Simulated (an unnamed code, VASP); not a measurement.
# Cross-check of CoTe between VASP and the unnamed code, part 2 of 2

One calculation is typed for both programs; each brings its own data sets. How far apart do they land? The cell is taken from a series of runs on this material, whose earlier steps may have relaxed, scaled, displaced or heated it; both programs get it as it stands.

VASP 6.6.1 and the unnamed code.

So far: Set-up; VASP: relaxation of cell and atoms, PBE.

## Step 3: unnamed code: relaxation of cell and atoms, PBE

Level of this step: the unnamed code beside VASP: Kohn-Sham DFT, plane waves, PBE (unnamed code).

The unnamed code runs on its default PAW (the set named soft_2) files.

The same cell, functional, mesh and smearing now go to the unnamed code, which takes its cutoff from its data sets.

The input, input.yaml:

```yaml
crystal:
  lattice:
    - [3.886, 0.0, 0.0]
    - [-1.943, 3.3653747191, 0.0]
    - [0.0, 0.0, 5.36]
  atoms:
    - { symbol: Co, position: [0.0, 0.0, 0.0], spin: 3.0 }
    - { symbol: Co, position: [0.0, 0.0, 0.5], spin: 3.0 }
    - { symbol: Te, position: [0.3333333333, 0.6666666667, 0.25] }
    - { symbol: Te, position: [0.6666666667, 0.3333333333, 0.75] }
kpoints:
  mp_grid: { grid: [12, 12, 8] }
hamiltonian:
  xc: pbe
scf:
  occupations: { method: gaussian, width: 0.1 }
output:
  forces: true
  stress: true
  eigenvalues: true
  populations: true
magnetization:
  spin_polarized: true
relax:
  adjacent_minimum: "off"
  f_tol: 0.005
  max_steps: 60
  cell: { stress_tol: 0.03 }
```

Run with:

```bash
dft run input.yaml --threads 4 --pin off --max-ram 8192MiB --backend cpu --events-out ev --progress --plain --runs-dir out
```

Numbers of over 12 decimals in the logs are rounded to 6 here.

Log:

```text
Engine: dft, aarch64-unknown-linux-gnu
Pseudopotentials: kind: paw
Pseudopotential: Co, paw, valence charge 17, recommended cutoff 420 eV (normal), Co.paw
Pseudopotential: Te, paw, valence charge 16, recommended cutoff 420 eV (normal), Te.paw
Functional definition: PBE
  parameter kappa = 0.804
  parameter beta = 0.066725
  exchange = pbe_x(kappa = kappa, mu = beta*pi^2/3)
  correlation = pbe_c(beta = beta)
Crystal: 4 atoms, lattice volume = 70.097 Å³
Basis set: ecut = 420 eV, 1397 PW (Γ), exchange–correlation on 54×54×72 points (8 copies of the dense FFT grid, shifted against one another)
Bands: 44, of which v1, the nominal top of the filled ones, is band 33 counted from 1 (32 counted from 0)
Symmetry: 24 space group operations
Space group: P63/mmc (ITA 194), of the structure as read, at distance tolerance 4.1e-5 Å
Magnetic group: BNS 194.263 (UNI 1493), of the structure as read, at distance tolerance 4.1e-5 Å
k-points: 95 of 1152
Non-local potential: Co, projectors of the file, l = 0: 3, l = 1: 2, l = 2: 3, l = 3: 1
Non-local potential: Te, projectors of the file, l = 0: 2, l = 1: 2, l = 2: 2, l = 3: 2
PAW form: soft (Blöchl's): semilocal exchange-correlation on the pseudo side does not see the compensation charge
PAW one-centre angular grid: Co, 590 points (default); XC on 64 Gauss nodes
PAW one-centre angular grid: Te, 590 points (default); XC on 64 Gauss nodes
Initial density: superposition of atomic densities (chi_scale 0.1, normalization cell)
Starting moments: Σ|m| = 6 μB on 2 of 4 sites
Initial wavefunctions: pseudopotential atomic-orbital guess
Functional: x = pbe(κ = 0.804, μ = 0.219515), c = pbe(β = 0.066725)
iter 1 solved again at ethr=1.01e-3 eV; its pass at ethr=3.10e-3 eV (dr2=6.66e-1 eV) is discarded
SCF iter   1: F=—  HF=-24207.169331 eV  |F-HF|=—  |Δ(HF+E_count)|=         —  Δρ=5.52e-2 (↑4.66e-2 ↓5.52e-2)  dr2=6.73e-1  dr2_m=1.52e0  M=4.197 μB ∫|m|=4.421 μB  β_m=0.30  ethr=1.01e-3  ⟨swp⟩=1.4  Hψ=44094  notcnv=0
Mixer restart at iter 1: flushing history
preconditioner: auto → Kerker (q_TF=auto, 2.701 Å⁻¹)  [metal: Δε(μ)=0.004 eV  Ē_g=9.777 eV  σ=0.100 eV  W_gap=0.02  n_scr=22 (ndim 8)  ℏωp=24.3 eV  f_vac=0.000  D(μ)=4.96/eV (n_scr^D=54)]
spin=Collinear: Kerker preconditioning applied to the charge; magnetization (m = ρ↑ − ρ↓) channel mixes plain (no charge-response kernel on spin).
SCF iter   2: F=—  HF=-24208.520180 eV  |F-HF|=—  |Δ(HF+E_count)|=    1.35e0  Δρ=6.02e-2 (↑3.98e-2 ↓6.02e-2)  dr2=9.44e-1  dr2_m=1.51e0  M=3.830 μB ∫|m|=4.078 μB  β_m=0.65  ethr=1.01e-3  ⟨swp⟩=2.0  Hψ=10272  notcnv=0
SCF iter   3: F=—  HF=-24210.699513 eV  |F-HF|=—  |Δ(HF+E_count)|=    2.18e0  Δρ=5.72e-2 (↑3.51e-2 ↓5.72e-2)  dr2=1.09e0  dr2_m=1.30e0  M=3.202 μB ∫|m|=3.493 μB  β_m=0.13  ethr=1.01e-3  ⟨swp⟩=2.7  Hψ=13052  notcnv=0  defer=212
SCF iter   4: F=—  HF=-24211.149972 eV  |F-HF|=—  |Δ(HF+E_count)|=   4.50e-1  Δρ=3.88e-2 (↑3.88e-2 ↓2.87e-2)  dr2=3.02e-1  dr2_m=6.51e-1  M=3.119 μB ∫|m|=3.367 μB  β_m=0.46  ethr=1.01e-3  ⟨swp⟩=2.3  Hψ=11648  notcnv=0  defer=782
SCF iter   5: F=—  HF=-24212.091821 eV  |F-HF|=—  |Δ(HF+E_count)|=   9.42e-1  Δρ=2.83e-2 (↑2.83e-2 ↓1.31e-2)  dr2=4.10e-1  dr2_m=1.37e-1  M=1.670 μB ∫|m|=1.913 μB  β_m=0.79  ethr=4.57e-4  ⟨swp⟩=3.2  Hψ=15781  notcnv=0  defer=807
SCF iter   6: F=—  HF=-24212.095622 eV  |F-HF|=—  |Δ(HF+E_count)|=   3.80e-3  Δρ=1.96e-2 (↑1.96e-2 ↓1.48e-2)  dr2=5.94e-1  dr2_m=4.79e-2  M=0.699 μB ∫|m|=0.854 μB  β_m=0.90  ethr=4.57e-4  ⟨swp⟩=2.3  Hψ=13116  notcnv=0  defer=814
SCF iter   7: F=—  HF=-24212.355118 eV  |F-HF|=—  |Δ(HF+E_count)|=         —  Δρ=1.46e-2 (↑1.06e-2 ↓1.46e-2)  dr2=1.71e-1  dr2_m=8.68e-2  M=-0.112 μB ∫|m|=0.131 μB  β_m=0.90  ethr=4.57e-4  ⟨swp⟩=2.1  Hψ=13299  notcnv=0  defer=814
Mixer restart at iter 7: flushing history
[...]
SCF 3 converged in 9 iterations: F = -24212.361528 eV  dr2 = 2.58e-8
  greatest PAW one-centre occupation: 1.001 electrons in one spin orbital (limit 2), on the Co atom at site 1 (counted from 0), in its partial waves of l = 1
relax step   3: F+E_penalty+E_count = -24212.36152832 eV  Δ(F+E_penalty+E_count) = -8.657e-5 eV  max|allowed force component| = 3.253e-18 eV/Å  Δτ_max = 0.0000 Å  P = +0.011 GPa  Ω = 70.186 Å³  energy of the carried Pulay correction = -5.747e-5 eV  (9 SCF iters, dr2 threshold 5.82e-8 eV, accepted)
Initial wavefunctions: pseudopotential atomic-orbital guess (no wavefunctions were taken with the density)
[...]
SCF iter   1: F=—  HF=-24212.361463 eV  |F-HF|=—  |Δ(HF+E_count)|=         —  Δρ=8.32e-5 (↑8.32e-5 ↓8.32e-5)  dr2=6.70e-7  dr2_m=8.95e-12  M=-0.000 μB ∫|m|=0.000 μB  β_m=0.65  ethr=5.10e-8  ⟨swp⟩=3.6  Hψ=59780  notcnv=0
preconditioner: auto → none  [metal: Δε(μ)=0.042 eV  Ē_g=9.468 eV  σ=0.100 eV  W_gap=0.23  n_scr=8 (ndim 8)  ℏωp=24.3 eV  f_vac=0.007  D(μ)=3.64/eV (n_scr^D=34)]
SCF iter   2: F=—  HF=-24212.361599 eV  |F-HF|=—  |Δ(HF+E_count)|=   1.36e-4  Δρ=2.97e-5 (↑2.97e-5 ↓2.97e-5)  dr2=1.81e-7  dr2_m=4.76e-12  M=-0.000 μB ∫|m|=0.000 μB  β_m=0.49  ethr=1.01e-9  ⟨swp⟩=2.0  Hψ=11278  notcnv=0
SCF iter   3: F=—  HF=-24212.361612 eV  |F-HF|=—  |Δ(HF+E_count)|=   1.26e-5  Δρ=1.82e-5 (↑1.81e-5 ↓1.82e-5)  dr2=1.11e-7  dr2_m=3.42e-12  M=-0.000 μB ∫|m|=0.000 μB  β_m=0.43  ethr=2.74e-10  ⟨swp⟩=2.3  Hψ=14673  notcnv=0
SCF iter   4: F=—  HF=-24212.361618 eV  |F-HF|=—  |Δ(HF+E_count)|=   5.71e-6  Δρ=3.09e-6 (↑3.09e-6 ↓3.06e-6)  dr2=3.51e-9  dr2_m=2.40e-12  M=-0.000 μB ∫|m|=0.000 μB  β_m=0.58  ethr=1.69e-10  ⟨swp⟩=2.0  Hψ=10089  notcnv=0
SCF iter   5: F=—  HF=-24212.361618 eV  |F-HF|=—  |Δ(HF+E_count)|=   1.92e-7  Δρ=8.86e-7 (↑8.86e-7 ↓8.15e-7)  dr2=1.44e-9  dr2_m=1.25e-12  M=-0.000 μB ∫|m|=0.000 μB  β_m=0.59  ethr=5.31e-12  ⟨swp⟩=2.0  Hψ=10950  notcnv=0
SCF iter   6: F=—  HF=-24212.361618 eV  |F-HF|=—  |Δ(HF+E_count)|=   7.69e-9  Δρ=4.21e-7 (↑4.21e-7 ↓3.54e-7)  dr2=3.79e-10  dr2_m=7.58e-13  M=-0.000 μB ∫|m|=0.000 μB  β_m=0.79  ethr=2.18e-12  ⟨swp⟩=2.0  Hψ=10840  notcnv=0
SCF iter   7: F=—  HF=-24212.361616 eV  |F-HF|=—  |Δ(HF+E_count)|=   1.45e-6  Δρ=1.04e-7 (↑1.04e-7 ↓8.24e-8)  dr2=2.39e-11  dr2_m=1.23e-13  M=-0.000 μB ∫|m|=0.000 μB  β_m=0.76  ethr=1.00e-12  ⟨swp⟩=2.6  Hψ=15733  notcnv=0
SCF iter   8: F=—  HF=-24212.361616 eV  |F-HF|=—  |Δ(HF+E_count)|=  1.09e-10  Δρ=4.20e-8 (↑4.20e-8 ↓2.74e-8)  dr2=1.83e-12  dr2_m=1.93e-13  M=-0.000 μB ∫|m|=0.000 μB  β_m=0.88  ethr=1.00e-12  ⟨swp⟩=1.2  Hψ=8426  notcnv=0
SCF iter   9: F=—  HF=-24212.361616 eV  |F-HF|=—  |Δ(HF+E_count)|=  3.64e-12  Δρ=2.10e-8 (↑7.64e-9 ↓2.10e-8)  dr2=5.03e-13  dr2_m=3.29e-14  M=-0.000 μB ∫|m|=0.000 μB  β_m=0.94  ethr=1.00e-12  ⟨swp⟩=1.0  Hψ=8360  notcnv=0
SCF iter  10: F=-24212.361616 eV  HF=-24212.361616 eV  |F-HF|=7.28e-12  |Δ(HF+E_count)|=  1.09e-11  Δρ=3.25e-8 (↑2.86e-8 ↓3.25e-8)  dr2=2.27e-12  dr2_m=2.47e-15  M=-0.000 μB ∫|m|=0.000 μB  ethr=1.00e-12  ⟨swp⟩=3.1  Hψ=26730  notcnv=0
the starting moments were not kept: the SCF closed with an absolute magnetisation of 2.8e-7 μB, where they sum to 6 μB in size (2 sites). That is at most 0.1 of that sum. Measured as dr2_m measures the in/out step, that magnetisation stands 9.1e-14 eV from none, at or under the dr2_threshold of 1.4e-11 eV: it is no larger than a step whose dr2_m would equal this threshold.
SCF 4 converged in 10 iterations: F = -24212.361616 eV  dr2 = 2.27e-12
relax step   4: F+E_penalty+E_count = -24212.36161626 eV  Δ(F+E_penalty+E_count) = -8.794e-5 eV  max|allowed force component| = 3.108e-18 eV/Å  Δτ_max = 0.0000 Å  P = +0.014 GPa  Ω = 70.186 Å³  stress off target by 1.46e-2 GPa  SCF on the basis re-selected at this cell (its energy is not comparable with the rows above)  (10 SCF iters)
basis re-selected at this cell: Δ(F+E_penalty+E_count) = -8.794e-5 eV, ΔP = +0.002 GPa vs the last step (what re-selecting the basis moved, of the pressure what is left beyond the Pulay correction that the steps carried, after the strain that the cell walked since its last selection, with what the two solves' SCF thresholds leave and, on support functions, any second-order correction that the steps lacked; it is no m [...]
SCF converged after 10 iterations
Magnetization: -0.0000 μB (33.0000 up, 33.0000 down)
Absolute magnetization: 0.0000 μB (∫|ρ↑−ρ↓|, with the PAW one-centre terms)
Spin contamination: 0.0000 ħ² per cell (⟨S²⟩ above its minimum at these occupations)
Per-site moments (μB) at R_I (Å): [(-1.3257838376294706e-7, 1.079859), (-1.3257838365942634e-7, 1.079859), (7.841398970540917e-10, 1.079859), (7.841396394409386e-10, 1.079859)]
Free energy (F): -24212.361616 eV
Harris-Foulkes:  -24212.361616 eV  (|F-HF|=7.28e-12)
Internal energy: -24212.343436 eV  (E = F + TS)
E sigma→0 (E₀):  -24212.352526 eV
Entropy (-TS):   -0.018181 eV (-4.545 meV/atom)
Fermi energy:    15.744987 eV
--- Per-component energies (eV) ---
  E_band       = -908.238414
  E_kinetic    = 1275.191501
  E_local      = -8669.266727  (includes V_loc(G=0)·N_el)
  E_nonlocal   = 303.569489
  E_hartree    = 4280.118354
  E_xc         = -567.045435
  E_vxc        = -619.688375  (∫ρ·V_xc dr)
  E_paw        = -12367.209184  (= ΣΔE_a)
  E_vpaw       = -1758.280929  (= ΣTr[D̂ρ^β])
  E_aug_tail   = -0.000233  (compensation charges beyond the density's cutoff)
  E_ewald      = -8467.701201
  E_smearing   = -0.018181  (= −TS)
  E_closure    = 0.000000  (closes the sum)
  Σ components = -24212.361616   (vs F -24212.361616, Δ=0.00e0)
--- Forces (eV/Å), atoms counted from 1 ---
  atom   1  Co     0.00000000     0.00000000    -0.00000000
  atom   2  Co     0.00000000     0.00000000     0.00000000
  atom   3  Te     0.00000000    -0.00000000     0.00000000
  atom   4  Te    -0.00000000     0.00000000     0.00000000
  max |Σ_I F_I| component: 2.89e-19 eV/Å
--- Stress (GPa, compression-positive) ---
        0.013091      -0.000000       0.000000
        0.000000       0.013091      -0.000000
        0.000000      -0.000000       0.014601
  P = ⅓ Tr σ = 0.0136 GPa (0.136 kbar)
--- Band table (eV; the first three rows and the last of 190) ---
  k-point 0 ↑: bands = [... 29 lower, 14.8235, 15.0825, 15.0825, 16.2897, 17.1086, 17.8594, 17.8594, 18.0599, ... 7 higher]
  k-point 1 ↑: bands = [... 29 lower, 14.7873, 15.4289, 15.4289, 16.1056, 16.6747, 17.8230, 17.8230, 18.2765, ... 7 higher]
  k-point 2 ↑: bands = [... 29 lower, 14.6508, 15.6975, 15.7606, 16.0207, 16.0207, 17.7031, 17.7031, 18.8026, ... 7 higher]
  k-point 94 ↓: bands = [... 29 lower, 14.3805, 14.9290, 14.9290, 15.0451, 15.0451, 18.3770, 18.3770, 21.5022, ... 7 higher]
--- Relaxed structure (3 steps of the walk, 3 accepted, 1 SCFs on fresh bases) ---
  F+E_penalty+E_count = -24212.36161626 eV   max|allowed force component| = 3.108e-18 eV/Å   (the final SCF, on the basis selected at the relaxed cell)
  cell:  # Å, volume = 70.1856 Å³
    - [3.910874, 0.0, 0.0]
    - [-1.955437, 3.386917, 0.0]
    - [0.0, 0.0, 5.298706]
  atoms:
    - { symbol: Co, position: [0, 0, 0] }
    - { symbol: Co, position: [0, 0, 0.500000] }
    - { symbol: Te, position: [0.333333, 0.666667, 0.250000] }
    - { symbol: Te, position: [0.666667, 0.333333, 0.75] }
--- Löwdin populations: 4 sites ---
  site symbol       q [e]    m [muB]
     0     Co     16.7725    -0.0000
     1     Co     16.7725    -0.0000
     2     Te     15.9399    -0.0000
     3     Te     15.9399    -0.0000
  spilling = 0.008715 (of n_electrons = 66.000000)
```

The job ended after 50 s (4 threads of Arm Neoverse V2, shared host; peak memory 0.71 GiB).

## Step 4: Comparison

Known differences besides the potentials themselves: the data sets hold 66 valence electrons in the unnamed code (on its default PAW (the set named soft_2) files) and 30 in VASP; the cutoff is 420 eV in the unnamed code and 600 eV in VASP; the unnamed code adds a Pulay correction to the stress that steers its cell, VASP none. Total energies have different zeros and are not compared.

The two programs side by side:

```
                                         quantity  unnamed  VASP  difference
                                      volume (Å³)   70.19  70.09     +0.14 %
edge a after relaxation, in the typed setting (Å)   3.911  3.908     +0.06 %
edge c after relaxation, in the typed setting (Å)   5.299  5.298     +0.01 %
```

## Step 5: Outcome

| Item | Value |
| --- | --- |
| difference in volume (relaxation of cell and atoms, PBE) | 0.14 % |

**Reading.** The difference in volume is 0.14 % (relaxation of cell and atoms, PBE), within the 1.2 % picked in this series as the mark of a large difference, as far as the stopping tolerances let one tell. The data sets hold unlike numbers of valence electrons (66 in the unnamed code and 30 in VASP), so part of the differences may come from the potentials. 1 further pair of this series is not shown here. How closely two codes agree says nothing of how well the functional describes the real material.

[Lines on the potential files, build, host, timing and source positions are cut from VASP's logs without a mark.]

[Logs are printed without paths, hosts, clocks, repeated set-up lines and the standing remarks that a program may print on its own settings, such as how far it seeks lower states.]

[Hosts, paths, dates, database ids (printed as entryN), source tags and the programs' standing remarks are cut or masked in the printed files.]

[VASP runs that did not converge can be left out without a line of their own.]
